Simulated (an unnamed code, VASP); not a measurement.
# GeS: VASP beside the unnamed code

Wanted: the spread between two codes on one cell, functional and k mesh. The cell is taken from a series of runs on this material, whose earlier steps may have relaxed, scaled, displaced or heated it; both programs get it as it stands.

Calculated with the unnamed code; plane waves, with VASP 6.6.1 beside it; PBE.

## 1. Starting point

The structure is orthorhombic, space group Pnma (No. 62). Conventional cell: a = 10.784 Å, b = 3.668 Å, c = 4.453 Å, α = 90.00°, β = 90.00°, γ = 90.00°. Nearest to Ge lie 3 S at 2.46 Å. Nearest to S lie 3 Ge at 2.46 Å. Farther neighbours and most contacts between anions are not listed.

## 2. The unnamed code: relaxation of cell and atoms, PBE

The unnamed code runs on its default PAW (the set named soft_2) files.

The relaxed volume is the usual yardstick between codes: in a stiff, nearly cubic crystal its relative difference is about their pressure difference at one cell divided by the bulk modulus.

File input.yaml:

```yaml
crystal:
  lattice:
    - [10.7840903963, 0.0, 0.0]
    - [0.0, 3.6676987172, 0.0]
    - [0.0, 0.0, 4.4532155162]
  atoms:
    - { symbol: Ge, position: [0.1260135445, 0.25, 0.1343367885] }
    - { symbol: Ge, position: [0.3739864555, 0.75, 0.6343367885] }
    - { symbol: Ge, position: [0.6260135445, 0.25, 0.3656632115] }
    - { symbol: Ge, position: [0.8739864555, 0.75, 0.8656632115] }
    - { symbol: S, position: [0.8470171177, 0.25, 0.5032256512] }
    - { symbol: S, position: [0.6529828823, 0.75, 0.0032256512] }
    - { symbol: S, position: [0.3470171177, 0.25, 0.9967743488] }
    - { symbol: S, position: [0.1529828823, 0.75, 0.4967743488] }
kpoints:
  mp_grid: { grid: [4, 8, 6] }
hamiltonian:
  xc: pbe
scf:
  occupations: { method: fixed }
output:
  forces: true
  stress: true
  eigenvalues: true
relax:
  adjacent_minimum: "off"
  f_tol: 0.001
  max_steps: 60
  cell: { stress_tol: 0.01 }
```

Started as:

```bash
$ dft run input.yaml --threads 16 --pin off --max-ram 61440MiB --backend cuda --events-out ev --progress --plain --runs-dir out
```

Numbers of over 12 decimals in the logs are rounded to 6 here.

Output:

```text
Engine: dft, aarch64-unknown-linux-gnu
Pseudopotentials: kind: paw
Pseudopotential: Ge, paw, valence charge 14, recommended cutoff 420 eV (normal), Ge.paw
Pseudopotential: S, paw, valence charge 6, recommended cutoff 420 eV (normal), S.paw
Functional definition: PBE
  parameter kappa = 0.804
  parameter beta = 0.066725
  exchange = pbe_x(kappa = kappa, mu = beta*pi^2/3)
  correlation = pbe_c(beta = beta)
device memory: the entry about to start is reckoned to put 5.8 GiB on a device that reports 182.5 GiB free
GPU FFT provider: cuFFT
GPU libraries: cuBLAS 13.8.1, cuFFT 12.4.0, cuSOLVER 12.3.2
GPU matrix products: emulated (plane waves: as basis.precision tells), large ones in fixed point in workspaces of 1.00 GiB
Crystal: 8 atoms, lattice volume = 176.137 Å³
Basis set: ecut = 420 eV, 3451 PW (Γ), exchange–correlation on 150×50×60 points (8 copies of the dense FFT grid, shifted against one another)
Bands: 48, of which v1, the nominal top of the filled ones, is band 40 counted from 1 (39 counted from 0)
Symmetry: 8 space group operations
Space group: Pnma (ITA 62), of the structure as read, at distance tolerance 5.6e-5 Å
k-points: 60 of 192
Non-local potential: Ge, projectors of the file, l = 0: 2, l = 1: 2, l = 2: 3, l = 3: 1
Non-local potential: S, projectors of the file, l = 0: 2, l = 1: 2, l = 2: 2
PAW form: soft (Blöchl's): semilocal exchange-correlation on the pseudo side does not see the compensation charge
PAW one-centre angular grid: Ge, 590 points (default); XC on 64 Gauss nodes
PAW one-centre angular grid: S, 110 points (default); XC on 64 Gauss nodes
Initial density: superposition of atomic densities (neutral atoms: chi_scale 0, normalization atom), corrected by the library's trained network
Initial wavefunctions: pseudopotential atomic-orbital guess
GPU buffer pool allocated for 56250 grid points (all kernels)
GPU transforms: local potential and band sums: pruned to the plane-wave sphere, on 75×25×30
Functional: x = pbe(κ = 0.804, μ = 0.219515), c = pbe(β = 0.066725)
SCF iter   1: F=—  HF=-20790.331032 eV  |F-HF|=—  |Δ(HF+E_count)|=         —  Δρ=1.91e-3  dr2=1.23e-2  ethr=1.77e-3  ⟨swp⟩=4.5  Hψ=9612  notcnv=0  defer=309
preconditioner: auto → Resta (q_TF=auto, 2.392 Å⁻¹)  ε∞=2.9  [insulator: Δε(μ)=1.217 eV  Ē_g=18.087 eV  n_scr=44 (ndim 8)  ℏωp=25.0 eV  f_vac=0.000  ε∞_Penn≈2.9]
SCF iter   2: F=—  HF=-20790.327077 eV  |F-HF|=—  |Δ(HF+E_count)|=   3.96e-3  Δρ=7.90e-4  dr2=1.18e-3  ethr=1.54e-5  ⟨swp⟩=2.8  Hψ=4416  notcnv=0  defer=354
SCF iter   3: F=—  HF=-20790.327364 eV  |F-HF|=—  |Δ(HF+E_count)|=   2.87e-4  Δρ=2.96e-4  dr2=1.32e-4  ethr=1.48e-6  ⟨swp⟩=3.0  Hψ=5228  notcnv=0  defer=352
SCF iter   4: F=—  HF=-20790.327422 eV  |F-HF|=—  |Δ(HF+E_count)|=   5.83e-5  Δρ=1.09e-4  dr2=1.61e-5  ethr=1.65e-7  ⟨swp⟩=2.0  Hψ=5100  notcnv=0  defer=219
SCF iter   5: F=—  HF=-20790.327578 eV  |F-HF|=—  |Δ(HF+E_count)|=   1.56e-4  Δρ=2.79e-5  dr2=1.40e-6  ethr=2.01e-8  ⟨swp⟩=2.0  Hψ=5160  notcnv=0  defer=185
SCF iter   6: F=—  HF=-20790.327579 eV  |F-HF|=—  |Δ(HF+E_count)|=   1.30e-6  Δρ=8.60e-6  dr2=1.05e-7  ethr=1.75e-9  ⟨swp⟩=3.0  Hψ=5100  notcnv=0  defer=185
SCF iter   7: F=-20790.327579 eV  HF=-20790.327579 eV  |F-HF|=2.34e-9  |Δ(HF+E_count)|=   1.77e-7  Δρ=1.38e-6  dr2=3.76e-9  ethr=1.25e-10  ⟨swp⟩=10.5  Hψ=13171  notcnv=0
SCF 1 converged in 7 iterations: F = -20790.327579 eV  dr2 = 3.76e-9
  greatest PAW one-centre occupation: 0.998 electrons in one spin orbital (limit 2), on the Ge atom at site 0 (counted from 0), in its partial waves of l = 2
relax step   1: F+E_penalty+E_count = -20790.32757934 eV  Δ(F+E_penalty+E_count) = +0.000e0 eV  max|allowed force component| = 4.197e-3 eV/Å  Δτ_max = 0.0000 Å  P = +0.001 GPa  Ω = 176.137 Å³  (7 SCF iters, dr2 threshold 1.00e-7 eV, accepted)
[...]
relax step   4: F+E_penalty+E_count = -20790.32759275 eV  Δ(F+E_penalty+E_count) = -6.377e-6 eV  max|allowed force component| = 8.161e-4 eV/Å  Δτ_max = 0.0008 Å  P = -0.001 GPa  Ω = 176.164 Å³  energy of the carried Pulay correction = -2.933e-6 eV  (5 SCF iters, dr2 threshold 1.07e-9 eV, accepted)
[...]
relax step   5: F+E_penalty+E_count = -20790.32759598 eV  Δ(F+E_penalty+E_count) = -3.224e-6 eV  max|allowed force component| = 8.161e-4 eV/Å  Δτ_max = 0.0000 Å  P = -0.001 GPa  Ω = 176.164 Å³  stress off target by 5.60e-3 GPa  SCF on the basis re-selected at this cell (its energy is not comparable with the rows above)  (5 SCF iters)
basis re-selected at this cell: Δ(F+E_penalty+E_count) = -3.224e-6 eV, ΔP = -0.000 GPa vs the last step (what re-selecting the basis moved, of the pressure what is left beyond the Pulay correction that the steps carried, after the strain that the cell walked since its last selection, with what the two solves' SCF thresholds leave and, on support functions, any second-order correction that the steps lacked; it is no m [...]
SCF converged after 5 iterations
Free energy (F): -20790.327596 eV
Harris-Foulkes:  -20790.327596 eV  (|F-HF|=7.28e-12)
Internal energy: -20790.327596 eV  (E = F + TS)
E sigma→0 (E₀):  -20790.327596 eV
Fermi energy:    6.689271 eV
--- Per-component energies (eV) ---
  E_band       = -663.786493
  E_kinetic    = 861.089155
  E_local      = -10560.356818  (includes V_loc(G=0)·N_el)
  E_nonlocal   = 1771.403523
  E_hartree    = 4551.509862
  E_xc         = -687.767756
  E_vxc        = -603.244776  (∫ρ·V_xc dr)
  E_paw        = -10461.285014  (= ΣΔE_a)
  E_vpaw       = -1235.698562  (= ΣTr[D̂ρ^β])
  E_aug_tail   = 0.001265  (compensation charges beyond the density's cutoff)
  E_ewald      = -6264.921813
  E_smearing   = -0.000000  (= −TS)
  E_closure    = -0.000000  (closes the sum)
  Σ components = -20790.327596   (vs F -20790.327596, Δ=0.00e0)
--- Forces (eV/Å), atoms counted from 1 ---
  atom   1  Ge    -0.00023021    -0.00000000     0.00041253
  atom   2  Ge     0.00023021    -0.00000000     0.00041253
  atom   3  Ge    -0.00023021     0.00000000    -0.00041253
  atom   4  Ge     0.00023021     0.00000000    -0.00041253
  atom   5  S     -0.00081605    -0.00000000     0.00032436
  atom   6  S      0.00081605    -0.00000000     0.00032436
  atom   7  S     -0.00081605     0.00000000    -0.00032436
  atom   8  S      0.00081605     0.00000000    -0.00032436
  max |Σ_I F_I| component: 0.00e0 eV/Å
--- Stress (GPa, compression-positive) ---
       -0.001481       0.000000       0.000000
        0.000000      -0.005605      -0.000000
        0.000000      -0.000000       0.003047
  P = ⅓ Tr σ = -0.0013 GPa (-0.013 kbar)
--- Band table (eV; the first three rows and the last of 60) ---
  k-point 0: bands = [... 36 lower, 5.1005, 5.8389, 5.9054, 6.6893, 7.9309, 9.2403, 9.4248, 9.6308, ... 4 higher]
  k-point 1: bands = [... 36 lower, 5.1768, 5.4359, 6.2037, 6.5519, 8.0928, 9.0119, 9.4382, 9.5147, ... 4 higher]
  k-point 2: bands = [... 36 lower, 5.0643, 6.1346, 6.2181, 6.5464, 8.2864, 8.7016, 8.8043, 9.1859, ... 4 higher]
  k-point 59: bands = [... 36 lower, 5.3423, 5.3423, 5.3423, 5.3423, 9.5855, 9.5855, 9.5855, 9.5855, ... 4 higher]
--- Relaxed structure (4 steps of the walk, 4 accepted, 1 SCFs on fresh bases) ---
  F+E_penalty+E_count = -20790.32759598 eV   max|allowed force component| = 8.161e-4 eV/Å   (the final SCF, on the basis selected at the relaxed cell)
  cell:  # Å, volume = 176.1637 Å³
    - [10.784420, 0.0, 0.0]
    - [0.0, 3.666936, 0.0]
    - [0.0, 0.0, 4.454678]
  atoms:
    - { symbol: Ge, position: [0.126007, 0.250000, 0.134827] }
    - { symbol: Ge, position: [0.373993, 0.750000, 0.634827] }
    - { symbol: Ge, position: [0.626007, 0.250000, 0.365173] }
    - { symbol: Ge, position: [0.873993, 0.750000, 0.865173] }
    - { symbol: S, position: [0.847086, 0.250000, 0.502921] }
    - { symbol: S, position: [0.652914, 0.750000, 0.00292071] }
    - { symbol: S, position: [0.347086, 0.250000, 0.997079] }
    - { symbol: S, position: [0.152914, 0.750000, 0.497079] }
```

Run time: 4 s. Hardware: 1 × NVIDIA GB200 with 16 threads of Arm Neoverse V2, shared host; peak memory 1.1 GiB.

In the SCF lines HF is the Harris–Foulkes energy and dr2 the Hartree energy of the density residual, in eV; the loop may stop once dr2 is under the threshold and the program's other checks hold. Hψ counts applications of the Hamiltonian.

## 3. VASP: relaxation of cell and atoms, PBE

The same cell, functional and mesh now go to VASP, with its own data sets.

Lines of VASP's logs that name or quote its potential files are left out.

File INCAR:

```
SYSTEM = GeS
PREC = Accurate
ENCUT = 500
EDIFF = 1E-07
NELM = 120
ISMEAR = 0
SIGMA = 0.01
LREAL = .FALSE.
ALGO = Normal
GGA = PE
NBANDS = 49
LORBIT = 11
LWAVE = .FALSE.
LCHARG = .FALSE.
ISIF = 3
IBRION = 2
NSW = 80
EDIFFG = -0.005
LASPH = .TRUE.
GGA_COMPAT = .FALSE.
NELMIN = 4
EFERMI = MIDGAP
KPAR = 2
```

File POSCAR:

```
GeS
1.0
   10.7840900000      0.0000000000      0.0000000000
    0.0000000000      3.6676990000      0.0000000000
    0.0000000000      0.0000000000      4.4532160000
Ge S
4 4
Direct
    0.1260135069      0.2500000682      0.1343368478
    0.3739864931      0.7499999318      0.6343366232
    0.6260135997      0.2500000682      0.3656631522
    0.8739864931      0.7499999318      0.8656631522
    0.8470171336      0.2500000682      0.5032255341
    0.6529828664      0.7499999318      0.0032257586
    0.3470171336      0.2500000682      0.9967742414
    0.1529828664      0.7499999318      0.4967742414
```

File KPOINTS:

```
Automatic mesh
0
Gamma
4 8 6
0 0 0
```

Potentials, in the order of the species: Ge_d and S (PBE family, release 64).

Started as:

```bash
$ mpirun -np 2 vasp_std
```

Output:

```text
[banner, memory and clock lines left out]
running    2 mpi-ranks, on    1 nodes
 distrk:  each k-point on    1 cores,    2 groups
 distr:  one band on    1 cores,    1 groups

 POSCAR found type information on POSCAR GeS
 POSCAR found :  2 types and       8 ions
 LDA part: xc-table for (Slater+PW92), standard interpolation
 POSCAR, INCAR and KPOINTS ok, starting setup
 FFT: planning ... GRIDC
 FFT: planning ... GRID_SOFT
 FFT: planning ... GRID
 WAVECAR not read
 entering main loop
       N       E                     dE             d eps       ncg     rms          rms(c)
DAV:   1     0.921911926592E+03    0.92191E+03   -0.35710E+04  7380   0.349E+03
DAV:   2     0.148454541951E+03   -0.77346E+03   -0.74215E+03  5880   0.959E+02
DAV:   3    -0.223448457362E+02   -0.17080E+03   -0.16259E+03  6841   0.230E+02
DAV:   4    -0.369557459063E+02   -0.14611E+02   -0.14390E+02  7102   0.736E+01
DAV:   5    -0.374709593874E+02   -0.51521E+00   -0.51351E+00  7114   0.139E+01    0.126E+01
DAV:   6    -0.366529059553E+02    0.81805E+00   -0.18124E+00  8364   0.689E+00    0.829E+00
DAV:   7    -0.366565204989E+02   -0.36145E-02   -0.65199E-01  7674   0.283E+00    0.208E+00
DAV:   8    -0.366489140245E+02    0.76065E-02   -0.71090E-02  8077   0.188E+00    0.397E-01
DAV:   9    -0.366493781233E+02   -0.46410E-03   -0.99448E-03  7129   0.652E-01    0.155E-01
DAV:  10    -0.366495059986E+02   -0.12788E-03   -0.91528E-04  7028   0.149E-01    0.717E-02
DAV:  11    -0.366495804852E+02   -0.74487E-04   -0.12047E-04  7967   0.703E-02    0.279E-02
DAV:  12    -0.366495768717E+02    0.36135E-05   -0.37534E-05  7614   0.281E-02    0.114E-02
DAV:  13    -0.366495793071E+02   -0.24354E-05   -0.10930E-05  7278   0.209E-02    0.525E-03
DAV:  14    -0.366495792128E+02    0.94271E-07   -0.13083E-06  5981   0.758E-03    0.330E-03
DAV:  15    -0.366495790975E+02    0.11530E-06   -0.27970E-07  5279   0.327E-03    0.652E-04
DAV:  16    -0.366495791044E+02   -0.68794E-08   -0.48991E-08  3982   0.133E-03
   1 F= -.36649579E+02 E0= -.36649579E+02  d E =-.366496E+02
[...]
2 F= -.36649668E+02 E0= -.36649668E+02  d E =-.890493E-04
[...]
3 F= -.36649668E+02 E0= -.36649668E+02  d E =-.887796E-04
[...]
4 F= -.36649712E+02 E0= -.36649712E+02  d E =-.436270E-04
 trial-energy change:   -0.000044  1 .order   -0.000045   -0.000058   -0.000032
 step:   2.2568(harm=  2.2568)  dis= 0.00107  next Energy=   -36.649733 (dE=-0.650E-04)
 bond charge predicted
       N       E                     dE             d eps       ncg     rms          rms(c)
DAV:   1    -0.366498817161E+02   -0.17025E-03   -0.15058E-02  8499   0.758E-01    0.869E-02
DAV:   2    -0.366497787731E+02    0.10294E-03   -0.51178E-04  8024   0.225E-01    0.465E-02
DAV:   3    -0.366497329145E+02    0.45859E-04   -0.71038E-05  7865   0.799E-02    0.193E-02
DAV:   4    -0.366497269694E+02    0.59450E-05   -0.19088E-05  7359   0.290E-02    0.764E-03
DAV:   5    -0.366497273773E+02   -0.40786E-06   -0.28590E-06  7119   0.128E-02    0.303E-03
DAV:   6    -0.366497276786E+02   -0.30130E-06   -0.35993E-07  5397   0.567E-03    0.717E-04
DAV:   7    -0.366497277395E+02   -0.60883E-07   -0.17238E-08  3284   0.946E-04
   5 F= -.36649728E+02 E0= -.36649728E+02  d E =-.598555E-04
 curvature:  -1.56 expect dE=-0.213E-04 dE for cont linesearch -0.106E-07
 trial: gam= 0.21949 g(F)=  0.306E-05 g(S)=  0.107E-04 ort =-0.735E-06 (trialstep = 0.126E+01)
 search vector abs. value=  0.172E-04
 reached required accuracy - stopping structural energy minimisation
```

(Part 1 of 2 ends here.)

[Lines on the potential files, build, host, timing and source positions are cut from VASP's logs without a mark.]

[Logs are printed without paths, hosts, clocks, repeated set-up lines and the standing remarks that a program may print on its own settings, such as how far it seeks lower states.]

[Hosts, paths, dates, database ids (printed as entryN), source tags and the programs' standing remarks are cut or masked in the printed files.]

[VASP runs that did not converge can be left out without a line of their own.]
